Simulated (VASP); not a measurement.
# Fe2B (P4/mmm) in VASP: further runs

Fe2B is run at these levels: PBEsol; tasks: single point.

All numbers are computed with VASP 6.6.1; they aren't measurements. Logs are shortened: lines on timing, memory, paths and dates and some standing lists are left out, and cuts for length are marked.

**1. The cell of the first run**

Symmetry: P4/mmm, No. 123, tetragonal system. Conventional cell: a = 3.400 Å, b = 3.400 Å, c = 2.423 Å, α = 90.00°, β = 90.00°, γ = 90.00°. Within 2.8 Å of Fe (site symmetry mmm) lie 4 B at 2.09 Å and 6 Fe at 2.40 to 2.42 Å. Within 2.8 Å of B (site symmetry 4/mmm) lie 8 Fe at 2.09 Å and 2 B at 2.42 Å.

**2. Single point, PBEsol, collinear spin, ferromagnetic start**

Contents of INCAR:

```
SYSTEM = Fe2B
ALGO = Fast ; EDIFF = 1E-7
ENCUT = 520 ; GGA = PS
ISIF = 2 ; ISMEAR = 0
ISPIN = 2 ; LASPH = .True.
LCHARG = .False. ; LMAXMIX = 4
LORBIT = 11 ; LREAL = .False.
LWAVE = .False. ; MAGMOM = 1.99 1.99 1.99 1.99 0 0
NBANDS = 32 ; NELM = 150
PREC = Accurate ; SIGMA = 0.1
```

Contents of KPOINTS:

```
k-points
0
Gamma
  10 10 10
  0 0 0
```

Contents of POSCAR:

```
Fe2B
1.0
   -2.4042062189      2.4042062189      2.4232808945
    2.4042062189     -2.4042062189      2.4232808945
    2.4042062189      2.4042062189     -2.4232808945
Fe B
4 2
Direct
    0.4999941043      0.4999941043      0.5000000000
    0.5000058957      1.0000058957      0.0000000000
   -0.0000058957     -0.0000058957      0.5000000000
    1.0000058957      0.5000058957      0.0000000000
    0.0000000000      0.0000000000      0.0000000000
    0.5000000000      0.5000000000      0.0000000000
```

Potentials or basis: VASP PAW PBE potentials, release 64 (Fe, B).

On the command line:

```sh
$ cat potpaw_PBE.64/Fe/POTCAR potpaw_PBE.64/B/POTCAR > POTCAR
$ mpirun -np 1 vasp_std > vasp.out
```

OUTCAR:

```text
SYSTEM = Fe2B
   EDIFF = 1E-7
   ENCUT = 520
   GGA = PS
   ISIF = 2
   ISMEAR = 0
   ISPIN = 2
   LASPH = .True.
   LORBIT = 11
   LREAL = .False.
   NELM = 150
   PREC = Accurate

 ion  position               nearest neighbor table
   1  0.500  0.500  0.500-   6 2.09   5 2.09   5 2.09   6 2.09   2 2.40   4 2.40   2 2.40   4 2.40
                             3 2.42   3 2.42
   2  0.500  0.000  0.000-   5 2.09   6 2.09   6 2.09   5 2.09   1 2.40   1 2.40   3 2.40   3 2.40
                             4 2.42   4 2.42
   3  1.000  1.000  0.500-   5 2.09   6 2.09   5 2.09   6 2.09   2 2.40   4 2.40   4 2.40   2 2.40
                             1 2.42   1 2.42
   4  0.000  0.500  0.000-   5 2.09   6 2.09   5 2.09   6 2.09   1 2.40   3 2.40   3 2.40   1 2.40
                             2 2.42   2 2.42
   5  0.000  0.000  0.000-   3 2.09   2 2.09   4 2.09   1 2.09   3 2.09   2 2.09   4 2.09   1 2.09

   6  0.500  0.500  0.000-   1 2.09   3 2.09   4 2.09   2 2.09   2 2.09   1 2.09   4 2.09   3 2.09

  LATTYP: Found a body centered tetragonal cell.
 ALAT       =     4.8084124378
 C/A-ratio  =     1.0079338767

  Lattice vectors:

 A1 = (  -2.4042062189,   2.4042062189,   2.4232808945)
 A2 = (   2.4042062189,  -2.4042062189,   2.4232808945)
 A3 = (   2.4042062189,   2.4042062189,  -2.4232808945)

Analysis of symmetry for initial positions (statically):
=====================================================================
 Subroutine PRICEL returns following result:

  LATTYP: Found a simple tetragonal cell.
 ALAT       =     3.4000610415
 C/A-ratio  =     0.7127168792

  Lattice vectors:

 A1 = (   2.4042062189,  -2.4042062189,   0.0000000000)
 A2 = (   2.4042062189,   2.4042062189,   0.0000000000)
 A3 = (   0.0000000000,   0.0000000000,   2.4232808945)

   2 primitive cells build up your supercell.

 Routine SETGRP: Setting up the symmetry group for a
 body centered tetragonal supercell.

 Subroutine GETGRP returns: Found  8 space group operations
 (whereof  8 operations were pure point group operations)
 out of a pool of 16 trial point group operations.

The static configuration has the point symmetry D_2d.

Analysis of symmetry for dynamics (positions and initial velocities):
=====================================================================
 Subroutine PRICEL returns following result:

  LATTYP: Found a simple tetragonal cell.
 ALAT       =     3.4000610415
 C/A-ratio  =     0.7127168792

  Lattice vectors:

 A1 = (   2.4042062189,  -2.4042062189,   0.0000000000)
 A2 = (   2.4042062189,   2.4042062189,   0.0000000000)
 A3 = (   0.0000000000,   0.0000000000,   2.4232808945)

   2 primitive cells build up your supercell.

 Routine SETGRP: Setting up the symmetry group for a
 body centered tetragonal supercell.

 Subroutine GETGRP returns: Found  8 space group operations
 (whereof  8 operations were pure point group operations)
 out of a pool of 16 trial point group operations.

The dynamic configuration has the point symmetry D_2d.

Analysis of structural, dynamic, and magnetic symmetry:
=====================================================================
 Subroutine PRICEL returns following result:

  LATTYP: Found a simple tetragonal cell.
 ALAT       =     3.4000610415
 C/A-ratio  =     0.7127168792

  Lattice vectors:

 A1 = (   2.4042062189,  -2.4042062189,   0.0000000000)
 A2 = (   2.4042062189,   2.4042062189,   0.0000000000)
 A3 = (   0.0000000000,   0.0000000000,   2.4232808945)

   2 primitive cells build up your supercell.

 Routine SETGRP: Setting up the symmetry group for a
 body centered tetragonal supercell.

 Subroutine GETGRP returns: Found  8 space group operations
 (whereof  8 operations were pure point group operations)
 out of a pool of 16 trial point group operations.

The overall configuration has the point symmetry D_2d.

 Subroutine INISYM returns: Found  8 space group operations
 (whereof  8 operations are pure point group operations),
 and found     2 'primitive' translations

----------------------------------------------------------------------------------------

                                     Primitive cell

  volume of cell :      28.0141

  direct lattice vectors                    reciprocal lattice vectors
     2.404206219 -2.404206219  0.000000000     0.207968849 -0.207968849  0.000000000
     2.404206219  2.404206219  0.000000000     0.207968849  0.207968849  0.000000000
     0.000000000  0.000000000  2.423280894     0.000000000  0.000000000  0.412663675

  length of vectors
     3.400061042  3.400061042  2.423280894     0.294112367  0.294112367  0.412663675

  position of ions in fractional coordinates (direct lattice)
     0.000000000  0.500000000  0.499988209
     0.500000000  0.000000000  0.500011791
     0.000000000  0.000000000  0.000000000

  ion indices of the primitive-cell ions
   primitive index   ion index
                 1           1
                 2           2
                 3           6

----------------------------------------------------------------------------------------

 KPOINTS: k-points

Automatic generation of k-mesh.
 Grid dimensions read from file:
 generate k-points for:   10   10   10

 Generating k-lattice:

  Cartesian coordinates                     Fractional coordinates (reciprocal lattice)
     0.000000000  0.020796885  0.020633184     0.100000000 -0.000000000  0.000000000
     0.020796885  0.000000000  0.020633184    -0.000000000  0.100000000  0.000000000
     0.020796885  0.020796885  0.000000000     0.000000000  0.000000000  0.100000000

  Length of vectors
     0.029295711  0.029295711  0.029411237

  Shift w.r.t. Gamma in fractional coordinates (k-lattice)
     0.000000000  0.000000000  0.000000000

 Subroutine IBZKPT returns following result:
 ===========================================

 Found    102 irreducible k-points:

 Following reciprocal coordinates:
            Coordinates               Weight
  0.000000  0.000000  0.000000      1.000000
  0.100000  0.000000 -0.000000      8.000000
  0.200000  0.000000 -0.000000      8.000000
  0.300000 -0.000000  0.000000      8.000000
  0.400000  0.000000  0.000000      8.000000
  0.500000 -0.000000  0.000000      4.000000
[... 16 lines left out ...]
  0.300000  0.300000  0.000000      8.000000
  0.400000  0.300000  0.000000     16.000000
 [... further k-points ...]
   k-points           NKPTS =    102   k-points in BZ     NKDIM =    102   number of bands    NBANDS=     32
   number of dos      NEDOS =    301   number of ions     NIONS =      6
   total plane-waves  NPLWV =  32768
   dimension x,y,z NGX =    32 NGY =   32 NGZ =   32
   dimension x,y,z NGXF=    64 NGYF=   64 NGZF=   64
   ions per type =               4   2
   NGX,Y,Z   is equivalent  to a cutoff of  12.74, 12.74, 12.74 a.u.
   NGXF,Y,Z  is equivalent  to a cutoff of  25.48, 25.48, 25.48 a.u.
 SYSTEM =  Fe2B
   PREC   = accura    normal or accurate (medium, high low for compatibility)
   ISTART =      0    job   : 0-new  1-cont  2-samecut
   ICHARG =      2    charge: 1-file 2-atom 10-const
   ISPIN  =      2    spin polarized calculation?
   LNONCOLLINEAR =      F non collinear calculations
   LSORBIT =      F    spin-orbit coupling
   LASPH  =      T    aspherical Exc in radial PAW
   ENCUT  =  520.0 eV  38.22 Ry    6.18 a.u.   7.76  7.76  7.76*2*pi/ulx,y,z
   NELM   =    150;   NELMIN=  2; NELMDL= -5     # of ELM steps
   EDIFF  = 0.1E-06   stopping-criterion for ELM
   LREAL  =      F    real-space projection
   EDIFFG = 0.1E-05   stopping-criterion for IOM
   NSW    =      0    number of steps for IOM
   IBRION =     -1    ionic relax: 0-MD 1-quasi-New 2-CG
   NFREE  =      0    steps in history (QN), initial steepest desc. (CG)
   ISIF   =      2    stress and relaxation
   ISYM   =      2    0-nonsym 1-usesym 2-fastsym
   POTIM  = 0.5000    time-step for ionic-motion
   TEBEG  =    0.0;   TEEND  =   0.0 temperature during run
   PSTRESS=    0.0 pullay stress
   NELECT =      38.0000    total number of electrons
   NUPDOWN=      -1.0000    fix difference up-down
   EMIN   =  10.00;   EMAX   =-10.00  energy-range for DOS
   EFERMI =   0.00;   METHOD = LEGACY
   ISMEAR =     0;   SIGMA  =   0.10  broadening in eV -4-tet -1-fermi 0-gaus
   EFERMI_NEDOS =   21; number of points for ismear=-14 and -15
   IALGO  =     68    algorithm
   IMIX   =      4    mixing-type and parameters
     AMIX     =   0.40;   BMIX     =  1.00
     AMIX_MAG =   1.60;   BMIX_MAG =  1.00
  volume/ion in A,a.u.               =       9.34        63.02
  Fermi-wavevector in a.u.,A,eV,Ry     =   1.438358  2.718102 28.148733  2.068874
  Thomas-Fermi vector in A             =   2.557334
   LORBIT       =     11    0 simple, 1 ext, 2 COOP (PROOUT), +10 PAW based schemes
   GGA     = PS    functional components
   LHFCALC =     F    Hartree Fock is set to
   AEXX    =    0.0000 exact exchange contribution
   IVDW    =     0    specifies the selected vdW correction
   LEPSILON=     F    determine dielectric tensor
   LRPA    =     F    only Hartree local field effects (RPA)
 spin polarized calculation
 RMM-DIIS sequential band-by-band and
 Gauss-broadening in eV      SIGMA  =   0.10
  energy-cutoff  :      520.00
  volume of cell :       56.03
 maximum number of plane-waves:      1524
   NGX = 15   NGY = 15   NGZ = 15

 number of electron      37.9999990 magnetization       7.3504751

 Free energy of the ion-electron system (eV)
  ---------------------------------------------------
  ext. energy  EPLUGINS =         0.00000000
  ---------------------------------------------------
  free energy    TOTEN  =       -49.38819935 eV

  energy without entropy =      -49.36488001  energy(sigma->0) =      -49.37653968

 E-fermi :   6.6023     XC(G=0): -13.2234

 val. band max:        6.6008846097   @ k =  -0.3000   0.5000   0.3000
 cond. band min:       6.6052805222   @ k =  -0.3000   0.1000  -0.0000
 fundamental gap:      0.0043959126
 Fermi energy:         6.6022653298

 spin component 1

 k-point     1 :       0.0000    0.0000    0.0000
  band No.  band energies     occupation
      1      -5.3866      1.00000
      2      -1.5282      1.00000
      3       1.0472      1.00000
      4       1.5289      1.00000
      5       2.3566      1.00000
      6       2.4398      1.00000
[... 23 lines left out ...]
     30      14.0605      0.00000
     31      16.1267      0.00000
[... 751 lines left out ...]
      1      -3.0748      1.00000
      2      -2.0324      1.00000
      3       0.2672      1.00000
      4       1.0484      1.00000
      5       1.6640      1.00000
      6       1.8058      1.00000
[... 23 lines left out ...]
     30      13.6360      0.00000
     31      16.6248      0.00000

 [... further k-points ...]

 spin component 2

 k-point     1 :       0.0000    0.0000    0.0000
  band No.  band energies     occupation
      1      -5.2270      1.00000
      2      -0.9473      1.00000
      3       2.1883      1.00000
      4       2.6902      1.00000
      5       3.1163      1.00000
      6       3.5792      1.00000
[... 23 lines left out ...]
     30      15.1161      0.00000
     31      17.0834      0.00000
[... 751 lines left out ...]
      1      -2.9408      1.00000
      2      -1.8030      1.00000
      3       0.6119      1.00000
      4       1.8387      1.00000
      5       2.4153      1.00000
      6       2.7876      1.00000
[... 23 lines left out ...]
     30      14.3427      0.00000
     31      17.0695      0.00000

 [... further k-points ...]

 [bands above 31 left out]

------------------------ aborting loop because EDIFF is reached ----------------------------------------

  FORCE on cell =-STRESS in cart. coord.  units (eV):
  Direction    XX          YY          ZZ          XY          YZ          ZX
  --------------------------------------------------------------------------------------
  -------------------------------------------------------------------------------------
  Total        3.6796002      3.6796002      3.6377677      0.0000000      0.0000000      0.0000000
  in kB      105.2213908    105.2213908    104.0251521      0.0000000      0.0000000      0.0000000
  external PRESSURE =     104.8226446 kB  Pullay stress =       0.0000000 kB

 VOLUME and BASIS-vectors are now :
 -----------------------------------------------------------------------------
  energy-cutoff  :      520.00
  volume of cell :       56.03
      direct lattice vectors                 reciprocal lattice vectors
    -2.404206219  2.404206219  2.423280894     0.000000000  0.207968849  0.206331838
     2.404206219 -2.404206219  2.423280894     0.207968849  0.000000000  0.206331838
     2.404206219  2.404206219 -2.423280894     0.207968849  0.207968849  0.000000000

 POSITION                                       TOTAL-FORCE (eV/Angst)
 -----------------------------------------------------------------------------------
      1.20210      1.20210      1.21161         0.000000      0.000000      0.000078
     -1.20210      1.20210      1.21167         0.000000      0.000000     -0.000078
      1.20210      1.20210      3.63489        -0.000000     -0.000000      0.000078
      1.20210     -1.20210      1.21167         0.000000      0.000000     -0.000078
      0.00000      0.00000      0.00000        -0.000000     -0.000000     -0.000000
      0.00000      0.00000      2.42328        -0.000000     -0.000000     -0.000000
 -----------------------------------------------------------------------------------
    total drift:                               -0.000000     -0.000000     -0.000000

  FREE ENERGIE OF THE ION-ELECTRON SYSTEM (eV)
  ---------------------------------------------------
  free  energy   TOTEN  =       -49.3881993544 eV

  energy  without entropy=      -49.3648800057  energy(sigma->0) =      -49.37653968

 total charge

# of ion       s       p       d       tot
------------------------------------------
    1        0.516   0.678   6.415   7.608
    2        0.516   0.678   6.415   7.608
    3        0.516   0.678   6.415   7.608
    4        0.516   0.678   6.415   7.608
    5        0.721   1.210   0.000   1.931
    6        0.721   1.210   0.000   1.931
--------------------------------------------------
tot          3.505   5.130  25.660  34.296

 magnetization (x)

# of ion       s       p       d       tot
------------------------------------------
    1        0.013   0.017   1.833   1.863
    2        0.013   0.017   1.833   1.863
    3        0.013   0.017   1.833   1.863
    4        0.013   0.017   1.833   1.863
    5       -0.019  -0.086   0.000  -0.106
    6       -0.019  -0.086   0.000  -0.106
--------------------------------------------------
tot          0.012  -0.104   7.332   7.241
```

It took 9.2 min on 1 thread of Intel Xeon 8259CL, shared host; peak memory 0.39 GiB.

What came out:

```
Free energy                                           : -49.3882 eV
Pressure                                              : 10.5 GPa
Net moment                                            : 7.35 μB per cell
Site moments                                          : Fe +1.86; B -0.11 μB
Valence electrons inside the program's atomic spheres : Fe 7.61; B 1.93
```

Caveat: the cell stands under pressure; the PAW data sets were made with another functional, which shifts forces and pressure a little.

[end of part 1 of 2]
